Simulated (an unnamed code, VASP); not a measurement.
# Cross-check of Hf31AlO64 between VASP and the unnamed code

One calculation is typed for both programs; each brings its own data sets. How far apart do they land? The cell is taken from a series of runs on this material, whose earlier steps may have relaxed, scaled, displaced or heated it; both programs get it as it stands.

Calculated with the unnamed code; plane waves, with VASP 6.6.1 beside it; PBE0 form with 40 % exact exchange.

## 1. The starting structure

The cell holds 96 atoms: 31 Hf, 64 O and 1 Al. Cell: a = 10.192 Å, b = 10.355 Å, c = 10.542 Å, α = 90.0°, β = 99.6°, γ = 90.0°. It derives from HfO2 (HfO2 (P2_1/c)). Nearest the centre at fractional (0.536, 0.669, 0.670): O92 at 0.24 Å, Hf15 at 2.08 Å, Hf29 at 2.22 Å, Al96 at 2.29 Å, O62 at 2.50 Å, O89 at 2.68 Å, O61 at 2.71 Å, O87 at 2.75 Å.

## 2. The unnamed code: single point, PBE0 form with 40 % exact exchange

The unnamed code runs on its PAW soft_1 files.

With cell and atoms fixed, the geometry can't cause a difference; cores, projectors, grids and the points listed under the comparison can.

The input, input.yaml:

```yaml
crystal:
  checkpoint: "../q0_M1_trap.hrelax.run"
  host: checkpoint
basis:
  ecutwfc: 420
  xc_grid: 2
hamiltonian:
  xc: { preset: pbe0, exx: 0.4 }
  pseudopotentials: { kind: paw, paw: { folder: soft_1 } }
kpoints:
  mp_grid: { grid: [1, 1, 1] }
magnetization:
  spin_polarized: true
  initial_magnetization: 1
  spin_locking: { lock_magnetization: hard }
scf:
  occupations: { method: fixed }
  max_iter: 100
output:
  forces: true
  charged_corrections:
    epsilon: [[5.04, 0.0, 0.14], [0.0, 5.07, 0.0], [0.14, 0.0, 4.75]]
    static_epsilon: [[20.65, 0.0, 1.35], [0.0, 18.84, 0.0], [1.35, 0.0, 15.26]]
    defect_position: [0.535647, 0.668732, 0.670391]
  eigenvalues: true
  eigenstates: { localisation: true }
  efg: {}
checkpoint:
  read: "../q0_M1_trap.hrelax.run"
  write: "../q0_M1_trap.hyb2.run"
  compress: false
  write_wavefunctions: true
  write_every: 100000
```

Command:

```
$ dft run input.yaml --threads 32 --pin off --max-ram 84787MiB --backend cuda --events-out ev --progress --plain --runs-dir out --max-vram 78GiB
```

Numbers of over 12 decimals in the logs are rounded to 6 here.

Log:

```text
Warning: checkpoint.read: hamiltonian.xc differs: saved {"exchange":"pbe","correlation":"pbe","exx":{"coeff":0.202,"omega":null}}, current {"exchange":"pbe","correlation":"pbe","exx":{"coeff":0.4,"omega":null}}; the SCF iterates under this deck's functional from the saved state
Warning: checkpoint.read: where the exact-exchange loop starts from the saved orbitals it accepts no state on its first cycle, because this run solves another Hamiltonian than the state is shown to have been converged in: a small first step does not show that the loop stands at its own fixed point
crystal.checkpoint: the structure is that of <dir>, a `relax` run, at its step 12: its result, under {"exchange":"pbe","correlation":"pbe","exx":{"coeff":0.202,"omega":null}} at a charge of 0 e; 96 atoms read, 1 with a starting moment; this deck's functional is {"exchange":"pbe","correlation":"pbe","exx":{"coeff":0.4,"omega":null}}; crystal.structure_sha256 for this input is
Hf: output.efg is read without spin–orbit coupling, which moves field gradients at and beside such atoms by some per cent and up to a factor of two; PAW files take it under magnetization.noncollinear and magnetization.spin_orbit
Engine: dft, aarch64-unknown-linux-gnu
Pseudopotentials: kind: paw
Pseudopotential: Hf, paw, valence charge 26, recommended cutoff 420 eV (normal), soft_1/Hf.paw
Pseudopotential: O, paw, valence charge 6, recommended cutoff 420 eV (normal), soft_1/O.paw
Pseudopotential: Al, paw, valence charge 3, recommended cutoff 420 eV (normal), soft_1/Al.paw
Functional definition: unnamed
  parameter a_1 = 0.4
  exchange = (1 - a_1)*pbe_x + a_1*exact_x
  correlation = pbe_c
davidson cushion auto → on  (no smearing: the cushion is to keep the highest requested band from converging to the state above it; pin scf.eigensolver.cushion to override)
[...]
Crystal: 96 atoms, lattice volume = 1096.995 Å³
Basis set: ecut = 420 eV, 21487 PW (Γ), exchange–correlation on 144×144×144 points (8 copies of the dense FFT grid, shifted against one another)
Bands: 717, of which v1, the nominal top of the filled ones, is band 597 counted from 1 (596 counted from 0)
Symmetry: 1 space group operations
Space group: P1 (ITA 1), of the structure as read, at distance tolerance 1.0e-4 Å
Magnetic group: BNS 1.1 (UNI 1), of the structure as read, at distance tolerance 1.0e-4 Å
k-points: 1
Non-local potential: Hf, projectors of the file, l = 0: 3, l = 1: 2, l = 2: 2, l = 3: 3
Non-local potential: O, projectors of the file, l = 0: 2, l = 1: 2, l = 2: 1
Non-local potential: Al, projectors of the file, l = 0: 2, l = 1: 2, l = 2: 1
PAW form: soft (Blöchl's): semilocal exchange-correlation on the pseudo side does not see the compensation charge
PAW frozen core: Hf, regenerated for the run's functional, and the local potential with it (the file was generated under x = pbe(κ = 0.804, μ = 0.219515), c = pbe(β = 0.066725))
PAW frozen core: O, regenerated for the run's functional, and the local potential with it (the file was generated under x = pbe(κ = 0.804, μ = 0.219515), c = pbe(β = 0.066725))
PAW frozen core: Al, regenerated for the run's functional, and the local potential with it (the file was generated under x = pbe(κ = 0.804, μ = 0.219515), c = pbe(β = 0.066725))
PAW one-centre angular grid: Hf, 590 points (default); XC on 64 Gauss nodes
PAW one-centre angular grid: O, 110 points (default); XC on 64 Gauss nodes
PAW one-centre angular grid: Al, 110 points (default); XC on 64 Gauss nodes
Initial density: read from a saved state, or passed on in memory by an earlier SCF of this step, an earlier step, the calling program or the single point that the run made first
Starting moments: Σ|m| = 1 μB on 1 of 96 sites; this step starts from the density that it was given
Initial wavefunctions: those read from a saved state, or passed on in memory by an earlier step or the calling program
[...]
Functional: x = 0.6 pbe(κ = 0.804, μ = 0.219515) + 0.4 exact, c = pbe(β = 0.066725)
[...]
hybrid outer 1: dexx = +7.886e-1 eV, tail = 2.21e-2 eV
[...]
hybrid outer 2: dexx = +3.844e-4 eV, tail = 1.22e-5 eV, Δε = 6.71e-3 eV (about 7.02e-4 eV left of the loop's levels), ΔF = 1.30e-2 eV/Å (tail 5.29e-3)
[...]
SCF 3 converged in 10 iterations: F = -524318.358453 eV  dr2 = 9.56e-11
[...]
hybrid outer 3: dexx = +4.591e-5 eV, tail = 1.52e-6 eV, Δε = 6.18e-4 eV (about 1.96e-4 eV left of the loop's levels), ΔF = 2.37e-3 eV/Å (tail 2.59e-3)
[...]
SCF iter   4: F=—  HF=-524318.358455 eV  |Δ(HF+E_count)|=   1.05e-9  Δρ=1.55e-6 (↑2.15e-7 ↓1.55e-6)  dr2=4.03e-8  dr2_m=7.52e-9  M=1.000 μB ∫|m|=1.157 μB sched 1.00e-12)  Hψ=3165
SCF iter   5: F=—  HF=-524318.358455 eV  |Δ(HF+E_count)|=  3.49e-10  Δρ=1.00e-7 (↑9.95e-8 ↓1.00e-7)  dr2=3.33e-8  dr2_m=5.28e-11  M=1.000 μB ∫|m|=1.157 μB sched 1.00e-12)  Hψ=3166
SCF iter   6: F=—  HF=-524318.358455 eV  |Δ(HF+E_count)|=   6.44e-8  Δρ=1.46e-6 (↑1.32e-7 ↓1.46e-6)  dr2=3.57e-8  dr2_m=6.23e-9  M=1.000 μB ∫|m|=1.157 μB sched 1.00e-12)  Hψ=3289
SCF iter   7: F=—  HF=-524318.358455 eV  |Δ(HF+E_count)|=  1.16e-10  Δρ=5.08e-8 (↑5.08e-8 ↓4.23e-8)  dr2=2.80e-8  dr2_m=1.28e-11  M=1.000 μB ∫|m|=1.157 μB sched 1.00e-12)  Hψ=3166
[...]
SCF iter  13: F=—  HF=-524318.358455 eV  |Δ(HF+E_count)|=   1.70e-8  Δρ=3.38e-6 (↑1.05e-7 ↓3.38e-6)  dr2=3.74e-8  dr2_m=3.01e-8  M=1.000 μB ∫|m|=1.157 μB sched 1.00e-12)  Hψ=3370
SCF iter  14: F=—  HF=-524318.358455 eV  |Δ(HF+E_count)|=   5.01e-9  Δρ=7.63e-7 (↑2.70e-8 ↓7.63e-7)  dr2=1.95e-9  dr2_m=1.50e-9  M=1.000 μB ∫|m|=1.157 μB sched 1.00e-12)  Hψ=3173
SCF iter  15: F=-524318.358455 eV  HF=-524318.358455 eV  |Δ(HF+E_count)|=  3.49e-10  Δρ=8.34e-8 (↑1.98e-8 ↓8.34e-8)  dr2=4.08e-11  dr2_m=1.66e-11  M=1.000 μB ∫|m|=1.157 μB sched 1.00e-12)  Hψ=3165
SCF 4 converged in 15 iterations: F = -524318.358455 eV  dr2 = 4.08e-11
[...]
hybrid outer 4: dexx = +5.537e-6 eV, tail = 9.85e-8 eV, Δε = 2.70e-4 eV (about 1.02e-4 eV left of the loop's levels), ΔF = 7.15e-4 eV/Å (tail 6.28e-4)
this state was not tested for a lower state beside it, because the functional holds exact exchange (a hybrid, or Hartree-Fock), whose exchange loop this test does not read (fock_operator); the stability check (scf.self_checks: high) cannot read this state: a pseudopotential is PAW: the check reads norm-conserving sets alone
hybrid SCF converged: 4 outer / 39 inner (+0 warm-up), last move |dexx| = 5.54e-6 eV, tail = 9.85e-8 eV
Magnetization: 1.0000 μB (597.0000 up, 596.0000 down)
Absolute magnetization: 1.1580 μB (∫|ρ↑−ρ↓|, with the PAW one-centre terms)
Spin contamination: 0.0054 ħ² per cell (⟨S²⟩ above its minimum at these occupations)
Per-site moments (μB) at R_I (Å): [(-1.8551162733129303e-7, 0.841325), (-0.000304393, 0.838444), (-1.4096956310071286e-6, 0.842995), (-3.6745308019510528e-6, 0.844268), (2.575639656505211e-5, 0.884286), (4.063171136486504e-5, 0.880375), (-1.8942496073063232e-5, 0.878047), (-3.374465009166694e-5, 0.881724), (3.425800531705041e-5, 0.
Free energy (F): -524318.358455 eV
Frozen-core exchange: fock
Harris-Foulkes:  -524318.358455 eV  (|F-HF|=0.00e0)
Internal energy: -524318.358455 eV  (E = F + TS)
E sigma→0 (E₀):  -524318.358455 eV
Fermi energy:    10.489140 (↑ 10.487097, ↓ 10.489140) eV
--- Per-component energies (eV) ---
  E_band       = -7082.283279
  E_kinetic    = 23346.056393
  E_local      = -232335.369125  (includes V_loc(G=0)·N_el)
  E_nonlocal   = 4555.216623
  E_hartree    = 110341.774354
  E_xc         = -8106.584475
  E_vxc        = -8693.213364  (∫ρ·V_xc dr)
  E_exx        = -8552.305487  (= α·E_x^exact, valence–valence)
  E_paw        = -245102.878101  (= ΣΔE_a)
  E_vpaw       = 2466.038749  (= ΣTr[D̂ρ^β])
  E_aug_tail   = 0.050868  (compensation charges beyond the density's cutoff)
  E_ewald      = -168515.145084
  E_core_change = 50.825577  (= ΣΔE_core)
  E_smearing   = -0.000000  (= −TS)
  E_closure    = 0.000001  (closes the sum)
  Σ components = -524318.358455   (vs F -524318.358455, Δ=0.00e0)
--- Forces (eV/Å), atoms counted from 1 ---
  atom   1  Hf    -0.08868246     0.02966791    -0.08176981
  atom   2  Hf     0.20665278    -0.05800671     0.14743360
  atom   3  Hf     0.11132077    -0.00669648     0.09395622
  atom   4  Hf    -0.09573390    -0.00216046    -0.07175491
  atom   5  O      0.06071692     0.01190416    -0.00203376
  atom   6  O     -0.09069429    -0.00157684    -0.00895961
  [... 90 more lines of this table ...]
  max |Σ_I F_I| component: 5.49e-5 eV/Å
--- PAW observables at the nuclei: V_zz in 10²¹ V/m², potentials from the cell's mean, atoms counted from 1 ---
  atom   1  Hf V_zz =   +12.945837   η = 0.1140   by run symmetry: allowed
            electrostatic potential = -14186.106068 V   contact ρ = 8645749.079391 e/Å³   contact ρ_s (e/Å³): all electrons +0.003121, valence +0.003071
  atom   2  Hf V_zz =   +14.813456   η = 0.2627   by run symmetry: allowed
            electrostatic potential = -14186.214466 V   contact ρ = 8645751.755340 e/Å³   contact ρ_s (e/Å³): all electrons -0.042524, valence -0.041895
  atom   3  Hf V_zz =   +12.928991   η = 0.1032   by run symmetry: allowed
            electrostatic potential = -14186.144445 V   contact ρ = 8645749.778337 e/Å³   contact ρ_s (e/Å³): all electrons +0.006215, valence +0.006091
  [... 186 more lines of this table ...]
--- Band table (eV) ---
  k-point 0 ↑: bands = ["-54.3510", "-54.1200", "-54.0938", "-54.0866", "-54.0665", "-54.0523", "-54.0490", "-54.0457", "-54.0425", "-54.0400", "-54.0346", "-54.0240", "-54.0218", "-54.0202", "-54.017
  k-point 0 ↓: bands = ["-54.3583", "-54.1202", "-54.0939", "-54.0865", "-54.0668", "-54.0554", "-54.0522", "-54.0458", "-54.0436", "-54.0405", "-54.0346", "-54.0240", "-54.0216", "-54.0202", "-54.017
```

It took 33 s on 1 × NVIDIA GB200 (shared by up to 2 runs) with 32 threads of Arm Neoverse V2, shared host; peak memory 3.2 GiB.

In the SCF lines HF is the Harris–Foulkes energy and dr2 the Hartree energy of the density residual, in eV; the loop may stop once dr2 is under the threshold and the program's other checks hold. Hψ counts applications of the Hamiltonian.

## 3. VASP: single point, PBE0 form with 40 % exact exchange

The same cell, functional and mesh now go to VASP, with its own data sets.

Lines of VASP's logs that name or quote its potential files are left out.

The run reads the wave functions of an earlier VASP run, which isn't shown here.

The input, INCAR:

```
SYSTEM = Hf31AlO64
PREC = Accurate
ENCUT = 520
EDIFF = 1E-06
NELM = 100
ISMEAR = 0
SIGMA = 0.01
LREAL = Auto
ALGO = Normal
LHFCALC = .TRUE.
AEXX = 0.4
GGA = PE
LASPH = .TRUE.
NBANDS = 415
ISPIN = 2
MAGMOM = -0 -0 -0 -0 -0 -0 -0 -0 -0 0 -0 -0 0 -0 -0 -0 -0 0 -0 -0 -0 0 0 -0 -0 -0 -0 0 -0 0 -0 0 0 -0 -0 0 0 0 0 0 0 0 -0 0 0.03 -0 0 -0 0 0 0 0 0 -0 0 -0 0.01 0 -0 0 0.02 0 0 -0 -0 -0 0 0 0 0 0 -0 0 -0 0 0 0 0 0 -0 0 -0 -0 0 -0 0 0.01 -0 0 0.01 0.01 0.8 0 0 0.03 -0
LMAXMIX = 4
PRECFOCK = Fast
LORBIT = 11
LWAVE = .FALSE.
LCHARG = .FALSE.
ISIF = 2
NUPDOWN = 1
```

The input, POSCAR:

```
Hf31AlO64
1.0
   10.1921257932      0.0000000000     -0.0032999275
    0.0000000000     10.3550596564      0.0000000000
   -1.7563578074      0.0000000000     10.3946748381
Hf O Al
31 64 1
Direct
    0.1377300000      0.2294200000      0.3542200000
    0.3619800000      0.4784900000      0.3961700000
[... 3 atom lines left out ...]
    0.3616200000      0.4796300000      0.8958100000
    0.3631600000      0.2724800000      0.6453500000
[... 1 atom line left out ...]
    0.1385900000      0.7286600000      0.3541000000
    0.3615400000      0.9783600000      0.3959600000
[... 2 atom lines left out ...]
    0.1380300000      0.7303900000      0.8545200000
    0.3645200000      0.9790800000      0.8947900000
    0.3578400000      0.7720100000      0.6449100000
    0.1378800000      0.5211300000      0.6040300000
[... 4 atom lines left out ...]
    0.6380700000      0.2322600000      0.8529800000
    0.8595700000      0.4838800000      0.8931900000
[... 1 atom line left out ...]
    0.6397300000      0.0211900000      0.6045400000
    0.6371000000      0.7255700000      0.3598400000
[... 2 atom lines left out ...]
    0.6378700000      0.5201400000      0.1064500000
    0.6450300000      0.7295900000      0.8607800000
    0.8631500000      0.9811700000      0.8961200000
    0.8590600000      0.7658800000      0.6487800000
    0.2253900000      0.3714300000      0.4904800000
[... 5 atom lines left out ...]
    0.4637000000      0.3311500000      0.3279000000
[... 4 atom lines left out ...]
    0.2237800000      0.3802700000      0.7398900000
[... 1 atom line left out ...]
    0.4693200000      0.4173800000      0.5784200000
    0.4636900000      0.3323200000      0.8281300000
[... 1 atom line left out ...]
    0.2247800000      0.8710600000      0.4911400000
    0.2765100000      0.6207600000      0.2604600000
    0.2774100000      0.6293800000      0.0103700000
[... 3 atom lines left out ...]
    0.4644700000      0.8311800000      0.3286200000
[... 2 atom lines left out ...]
    0.2788400000      0.6222400000      0.7593200000
    0.2761800000      0.6290000000      0.5101200000
    0.2261800000      0.8790900000      0.7385300000
[... 1 atom line left out ...]
    0.4701700000      0.9081400000      0.5766500000
    0.4675900000      0.8314300000      0.8227000000
[... 1 atom line left out ...]
    0.7177500000      0.3707700000      0.4889200000
[... 7 atom lines left out ...]
    0.7232900000      0.3726600000      0.9875300000
[... 2 atom lines left out ...]
    0.7214500000      0.3960600000      0.7301900000
[... 4 atom lines left out ...]
    0.7252200000      0.8671800000      0.4915800000
[... 1 atom line left out ...]
    0.7743700000      0.6288800000      0.0187300000
[... 4 atom lines left out ...]
    0.5364800000      0.5777400000      0.4250600000
    0.7263300000      0.8718400000      0.9918100000
    0.7905900000      0.6400100000      0.7801500000
    0.7677300000      0.6180800000      0.5234400000
    0.7227700000      0.8814300000      0.7410300000
    0.5433000000      0.6465900000      0.6687400000
[... 1 atom line left out ...]
    0.9694300000      0.8386800000      0.8281800000
    0.5353400000      0.5838400000      0.9195900000
    0.6302700000      0.4987500000      0.5793900000
```

The input, KPOINTS:

```
Automatic mesh
0
Gamma
1 1 1
0 0 0
```

The projector-augmented-wave data sets are Hf_pv, O and Al (PBE family, release 64).

Command:

```
$ export OMP_NUM_THREADS=4
$ mpirun -np 1 vasp_gam
```

Log:

```text
[banner, memory and clock lines left out]
running    1 mpi-ranks, on    1 nodes
[...]
Offloading initialized ...    1 GPUs detected
[...]
LDA part: xc-table for (Slater+PW92), standard interpolation
 found WAVECAR, reading the header
 POSCAR, INCAR and KPOINTS ok, starting setup
[...]
reading WAVECAR
 the WAVECAR file was read successfully
 initial charge from wavefunction
 entering main loop
       N       E                     dE             d eps       ncg     rms          rms(c)
DAV:   1    -0.138417172076E+04   -0.13842E+04   -0.57364E+01  1712   0.151E+01    0.222E+01
DAV:   2    -0.138557673679E+04   -0.14050E+01   -0.54351E+00  1826   0.410E+00    0.183E+01
DAV:   3    -0.138504373522E+04    0.53300E+00   -0.14387E+00  1730   0.239E+00    0.134E+01
DAV:   4    -0.138499227573E+04    0.51459E-01   -0.61785E-01  1786   0.136E+00    0.106E+01
[...]
DAV:  25    -0.138495306253E+04   -0.16215E-05   -0.25008E-06  1194   0.255E-03    0.796E-03
DAV:  26    -0.138495306378E+04   -0.12518E-05   -0.19541E-06  1153   0.226E-03    0.700E-03
DAV:  27    -0.138495306475E+04   -0.96623E-06   -0.15215E-06  1130   0.199E-03
   1 F= -.13849531E+04 E0= -.13849531E+04  d E =-.573595E-17  mag=     1.0000
```

From OUTCAR (step 3):

```text
  FREE ENERGIE OF THE ION-ELECTRON SYSTEM (eV)
  ---------------------------------------------------
  free  energy   TOTEN  =     -1384.9530647454 eV

  energy  without entropy=    -1384.9530647454  energy(sigma->0) =    -1384.95306475

 magnetization (x)
# of ion       s       p       d       tot
------------------------------------------
    1        0.000   0.000  -0.000   0.000
    2       -0.000  -0.000  -0.001  -0.001
    3        0.000   0.000  -0.000   0.000
    4        0.000  -0.000  -0.000  -0.000
    5       -0.000  -0.000  -0.000  -0.000
    6       -0.000  -0.000  -0.001  -0.001
    7       -0.000   0.000  -0.001  -0.001
    8       -0.000  -0.000  -0.000  -0.000
    9       -0.000  -0.000  -0.000  -0.000
   10       -0.000   0.000   0.000   0.000
   11       -0.000  -0.000  -0.000  -0.000
   12       -0.000   0.000  -0.000  -0.000
   13       -0.000   0.000  -0.000   0.000
[...]
--------------------------------------------------
tot          0.013   0.825  -0.026   0.812
```

The k-mesh is coarse for unscreened exact exchange, which converges slowly with it. Harder data sets than Hf_pv exist (the GW ones), and pressures, volumes and forces can shift noticeably with them.

## 4. Side by side

Known differences besides the potentials themselves: exact exchange at q = 0 is treated differently, which shows on coarse meshes; VASP keeps PBE cores, the unnamed code makes them for the functional; fixed occupations in the unnamed code, narrow Gaussian smearing in VASP; the data sets hold 1193 valence electrons in the unnamed code (on its PAW soft_1 files) and 697 in VASP; the cutoff is 420 eV in the unnamed code and 520 eV in VASP (PREC = Accurate, projectors in real space); VASP takes a coarser grid for exact exchange (PRECFOCK = Fast); site moments are counted in spheres of each program's own size. Total energies have different zeros and are not compared.

Compared:

```
                             quantity  unnamed  VASP  difference
total moment, fixed by the input (μB)    1.00  1.00        0.00
                   moment on O92 (μB)    0.80  0.74       +0.07
```

Forces on 9 of the 96 atoms, those with the largest forces and the largest differences (eV/Å; atoms numbered as in POSCAR):

```
atom         unnamed x, y, z            VASP x, y, z
 Hf2    0.207, -0.058, 0.147    0.287, -0.120, 0.200
 Hf7     0.183, 0.048, 0.024     0.288, 0.119, 0.082
Hf15    -0.289, 0.273, 0.011    -0.304, 0.405, 0.057
Hf29     0.100, 0.098, 0.310     0.110, 0.035, 0.312
Hf31    0.149, -0.021, 0.128    0.208, -0.002, 0.236
 O45   -0.039, 0.005, -0.103  -0.284, -0.143, -0.189
 O64     0.094, 0.023, 0.013   0.249, -0.098, -0.099
 O75   0.088, -0.021, -0.020    0.253, -0.121, 0.061
Al96  -0.008, -0.338, -0.282  -0.006, -0.325, -0.262
```

The forces differ by 61 meV/Å r.m.s., which is 49.7 % of the r.m.s. force of 0.123 eV/Å (both taken over all components).

## 5. Results

- r.m.s. force difference (single point, PBE0 form with 40 % exact exchange): 61 meV/Å

**Reading.** The r.m.s. force difference is 61 meV/Å (single point, PBE0 form with 40 % exact exchange), beyond the 12 meV/Å picked in this series as the mark of a large difference. The data sets hold unlike numbers of valence electrons (1193 in the unnamed code and 697 in VASP), so part of the differences may come from the potentials. What causes the difference of the single point, PBE0 form with 40 % exact exchange pair stays open here. How closely two codes agree says nothing of how well the functional describes the real material.

[Lines on the potential files, build, host, timing and source positions are cut from VASP's logs without a mark.]

[Logs are printed without paths, hosts, clocks, repeated set-up lines and the standing remarks that a program may print on its own settings, such as how far it seeks lower states.]

[Hosts, paths, dates, database ids (printed as entryN), source tags and the programs' standing remarks are cut or masked in the printed files.]

[VASP runs that did not converge can be left out without a line of their own.]
